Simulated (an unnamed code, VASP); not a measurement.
# CaSi2 in two plane-wave programs

One calculation is typed for both programs; each brings its own data sets. How far apart do they land? The cell is taken from a series of runs on this material, whose earlier steps may have relaxed, scaled, displaced or heated it; both programs get it as it stands.

Program: the unnamed code. Level of theory: plane waves, with VASP 6.6.1 beside it; LDA. Results are calculated unless marked as measured.

### Step 1. The starting structure

Symmetry: R-3m, No. 166, trigonal system. Conventional cell: a = 3.780 Å, b = 3.780 Å, c = 15.470 Å, α = 90.00°, β = 90.00°, γ = 120.00°. Nearest to Ca lie 8 Si at 3.02 to 3.06 Å. Si has 3 Si at 2.39 Å and 4 Ca at 3.02 to 3.06 Å nearest. Farther neighbours are not listed.

### Step 2. The unnamed code: zone-centre phonons, LDA

The unnamed code runs on its default PAW (the set named soft_2) files.

Second derivatives magnify differences that forces hide, and they need a tight electronic threshold.

The input, input.yaml:

```yaml
crystal:
  lattice:
    - [1.8899241846, 1.0911482368, 5.1566485707]
    - [-1.8899241846, 1.0911482368, 5.1566485707]
    - [0.0, -2.1822964735, 5.1566485707]
  atoms:
    - { symbol: Ca, position: [0.0, 0.0, 0.0] }
    - { symbol: Si, position: [0.8019715993, 0.8019715993, 0.8019715993] }
    - { symbol: Si, position: [0.1980284007, 0.1980284007, 0.1980284007] }
kpoints:
  mp_grid: { grid: [15, 15, 15] }
hamiltonian:
  xc: lda
scf:
  occupations: { method: methfessel_paxton, width: 0.2 }
output:
  eigenvalues: true
phonons:
  method: dfpt
```

Run with:

```
$ dft run input.yaml --threads 8 --pin off --max-ram 14336MiB --backend cpu --events-out ev --progress --plain --runs-dir out
```

Numbers of over 12 decimals in the logs are rounded to 6 here.

What it wrote:

```text
Engine: dft, x86_64-unknown-linux-gnu
Pseudopotentials: kind: paw
Pseudopotential: Ca, paw, valence charge 10, recommended cutoff 420 eV (normal), Ca.paw
Pseudopotential: Si, paw, valence charge 4, recommended cutoff 420 eV (normal), Si.paw
Functional definition: SPW92
  exchange = slater_x
  correlation = pw_c
Crystal: 3 atoms, lattice volume = 63.804 Å³
Basis set: ecut = 420 eV, 1241 PW (Γ), exchange–correlation on 80×80×80 points (8 copies of the dense FFT grid, shifted against one another)
Bands: 13, of which v1, the nominal top of the filled ones, is band 9 counted from 1 (8 counted from 0)
Symmetry: 12 space group operations
k-points: 904 of 3375 (irreducible under 2 space group operations, time reversal used)
Non-local potential: Ca, projectors of the file, l = 0: 3, l = 1: 2, l = 2: 2
Non-local potential: Si, projectors of the file, l = 0: 2, l = 1: 2, l = 2: 2
PAW form: soft (Blöchl's): semilocal exchange-correlation on the pseudo side does not see the compensation charge
PAW frozen core: Ca, regenerated for the run's functional, and the local potential with it (the file was generated under x = pbe(κ = 0.804, μ = 0.219515), c = pbe(β = 0.066725))
PAW frozen core: Si, regenerated for the run's functional, and the local potential with it (the file was generated under x = pbe(κ = 0.804, μ = 0.219515), c = pbe(β = 0.066725))
PAW one-centre angular grid: Ca, 110 points (default); XC on 64 Gauss nodes
PAW one-centre angular grid: Si, 110 points (default); XC on 64 Gauss nodes
Initial density: superposition of atomic densities (neutral atoms: chi_scale 0, normalization atom), corrected by the library's trained network
Initial wavefunctions: pseudopotential atomic-orbital guess
Functional: x = slater, c = lda
SCF iter   1: F=—  HF=-2991.239715 eV  |F-HF|=—  |Δ(HF+E_count)|=         —  Δρ=4.32e-3  dr2=8.47e-3  ethr=1.77e-3  ⟨swp⟩=6.7  Hψ=81088  notcnv=0
preconditioner: auto → Kerker (q_TF=auto, 2.210 Å⁻¹)  [metal: Δε(μ)=0.004 eV  Ē_g=6.971 eV  σ=0.200 eV  W_gap=0.02  n_scr=14 (ndim 8)  ℏωp=14.7 eV  f_vac=0.000  D(μ)=0.81/eV (n_scr^D=2)]
SCF iter   2: F=—  HF=-2991.238768 eV  |F-HF|=—  |Δ(HF+E_count)|=   9.46e-4  S|Δr|=    0.00e0  Δρ=2.40e-3  dr2=2.28e-3  ethr=4.71e-5  ⟨swp⟩=1.7  Hψ=20346  notcnv=0
SCF iter   3: F=—  HF=-2991.238504 eV  |F-HF|=—  |Δ(HF+E_count)|=   2.65e-4  S|Δr|=    0.00e0  Δρ=4.30e-4  dr2=1.01e-4  ethr=1.27e-5  ⟨swp⟩=2.0  Hψ=15565  notcnv=0
SCF iter   4: F=—  HF=-2991.238498 eV  |F-HF|=—  |Δ(HF+E_count)|=   5.24e-6  S|Δr|=    0.00e0  Δρ=7.93e-5  dr2=4.95e-6  ethr=5.60e-7  ⟨swp⟩=2.1  Hψ=17717  notcnv=0
SCF iter   5: F=—  HF=-2991.238499 eV  |F-HF|=—  |Δ(HF+E_count)|=   1.01e-6  S|Δr|=    0.00e0  Δρ=1.74e-5  dr2=3.02e-7  ethr=2.75e-8  ⟨swp⟩=2.3  Hψ=16642  notcnv=0
SCF iter   6: F=—  HF=-2991.238499 eV  |F-HF|=—  |Δ(HF+E_count)|=   1.14e-7  S|Δr|=    0.00e0  Δρ=3.53e-6  dr2=1.07e-8  ethr=1.68e-9  ⟨swp⟩=2.0  Hψ=13732  notcnv=0
SCF iter   7: F=—  HF=-2991.238499 eV  |F-HF|=—  |Δ(HF+E_count)|=  4.80e-10  S|Δr|=    0.00e0  Δρ=6.72e-7  dr2=4.24e-10  ethr=5.93e-11  ⟨swp⟩=2.4  Hψ=17931  notcnv=0
SCF iter   8: F=—  HF=-2991.238499 eV  |F-HF|=—  |Δ(HF+E_count)|=  1.73e-11  S|Δr|=    0.00e0  Δρ=1.39e-7  dr2=1.44e-11  ethr=2.35e-12  ⟨swp⟩=2.6  Hψ=15641  notcnv=0
SCF iter   9: F=-2991.238499 eV  HF=-2991.238499 eV  |F-HF|=0.00e0  |Δ(HF+E_count)|=  9.09e-13  S|Δr|=    0.00e0  Δρ=2.48e-8  dr2=1.08e-12  ethr=1.00e-12  ⟨swp⟩=5.0  Hψ=45159  notcnv=0
the search or the solves at the SCF's close seem to have found levels that the self-consistency loop had missed (the run counts 2). By its estimate they hold under 1e-12 electrons; where the run keeps them, the occupations were computed again with them
SCF 1 converged in 9 iterations: F = -2991.238499 eV  dr2 = 1.08e-12
  greatest PAW one-centre occupation: 0.996 electrons in one spin orbital (limit 2), on the Ca atom at site 0 (counted from 0), in its partial waves of l = 0
DFPT response loops at Γ: preconditioner auto → Kerker (q_TF=auto, 2.210 Å⁻¹) (partly filled bands, converged f_vac=0.000); β = 1.00, the filter's whole step (`scf.mixing.beta` (0.50) is not read by the response loops under this deck's `scf.mixing.preconditioner`; to damp them name `kerker` or `kerker_dos`, under which they read `scf.mixing.beta`, and type it under 1.00, their step now; both keys bind the ground state too); Broyden in place of MSR1
SCF converged after 9 iterations
Stability not checked: this state was not tested for a lower state beside it, because cold or Methfessel-Paxton smearing, or corrected tetrahedra, fill the levels in a way that the test cannot read (fill_not_monotonic; see scf.lower_state_search)
Free energy (F): -2991.238499 eV
Harris-Foulkes:  -2991.238499 eV  (|F-HF|=0.00e0)
Internal energy: -2991.238616 eV  (E = F + TS)
E sigma→0 (E₀):  -2991.238528 eV
Entropy (-TS):   0.000116 eV (0.039 meV/atom)
Fermi energy:    7.589796 eV
Step filling:    the computed levels leave a gap of 0.0000 eV = 0.0 smearing widths at the electron count; against every level under it full and every level over it empty, smearing changes F+E_penalty+E_count by -0.144 meV and its σ→0 estimate by -0.173 meV
--- Per-component energies (eV) ---
  E_band       = -119.940904
  E_kinetic    = 360.567627
  E_local      = -825.314985  (includes V_loc(G=0)·N_el)
  E_nonlocal   = 121.324514
  E_hartree    = 280.451257
  E_xc         = -246.021265
  E_vxc        = -265.795815  (∫ρ·V_xc dr)
  E_paw        = -1788.468787  (= ΣΔE_a)
  E_vpaw       = -71.624757  (= ΣTr[D̂ρ^β])
  E_aug_tail   = 0.000007  (compensation charges beyond the density's cutoff)
  E_ewald      = -894.228810
  E_core_change = 0.451827  (= ΣΔE_core)
  E_smearing   = 0.000116  (= −TS)
  E_closure    = -0.000000  (closes the sum)
  Σ components = -2991.238499   (vs F -2991.238499, Δ=0.00e0)
--- Band table (eV; the first three rows and the last of 904) ---
  k-point 0: bands = [... 5 lower, 3.3792, 5.1541, 6.6576, 6.6576, 9.8075, 10.5359, 10.5359, 10.6514]
  k-point 1: bands = [... 5 lower, 3.3664, 5.2358, 6.2746, 6.5577, 10.0617, 10.3432, 10.3674, 10.6923]
  k-point 2: bands = [... 5 lower, 3.3153, 5.4223, 5.5250, 6.3055, 9.8011, 10.1125, 10.3614, 11.2681]
  k-point 903: bands = [... 5 lower, 1.6853, 6.4398, 6.9081, 8.2840, 8.7957, 9.4112, 9.4697, 10.8468]
--- Phonons (Γ-DFPT): 4 representative perturbations + reference, on 904 of 3375 k-points (Σ response iterations 12) ---
  k mesh reduced under 2 symmetry operations, with k and −k counted as one. Each operation leaves every solved perturbation unchanged. A smaller set is not used because it would not reduce the number of displacements times k-points to solve
  ASR residual: 1.750e-5 → 0.000e0 eV/Å²; symmetrization residual: 3.448e-6 eV/Å²
  ASR residual per site (eV/Å²): 1.75e-5 4.92e-6 4.92e-6
  Γ frequencies (cm⁻¹): 0.00 0.00 0.00 175.63 175.63 275.18 371.06 424.69 424.69
  non-analytic LO–TO correction: not included (Born effective charges unavailable; polar crystals: no LO–TO splitting at Γ)
```

Elapsed: 25 s, on 8 threads of AMD EPYC 9R45 (Zen 5), shared host; peak memory 2.5 GiB.

Reading the cycles: dr2 is the Hartree energy of the density residual (eV), the measure of convergence; HF is the Harris–Foulkes estimate of the energy, which meets the free energy F at convergence.

(Continued in part 2 of 2.)

[Lines on the potential files, build, host, timing and source positions are cut from VASP's logs without a mark.]

[Logs are printed without paths, hosts, clocks, repeated set-up lines and the standing remarks that a program may print on its own settings, such as how far it seeks lower states.]

[Hosts, paths, dates, database ids (printed as entryN), source tags and the programs' standing remarks are cut or masked in the printed files.]

[VASP runs that did not converge can be left out without a line of their own.]
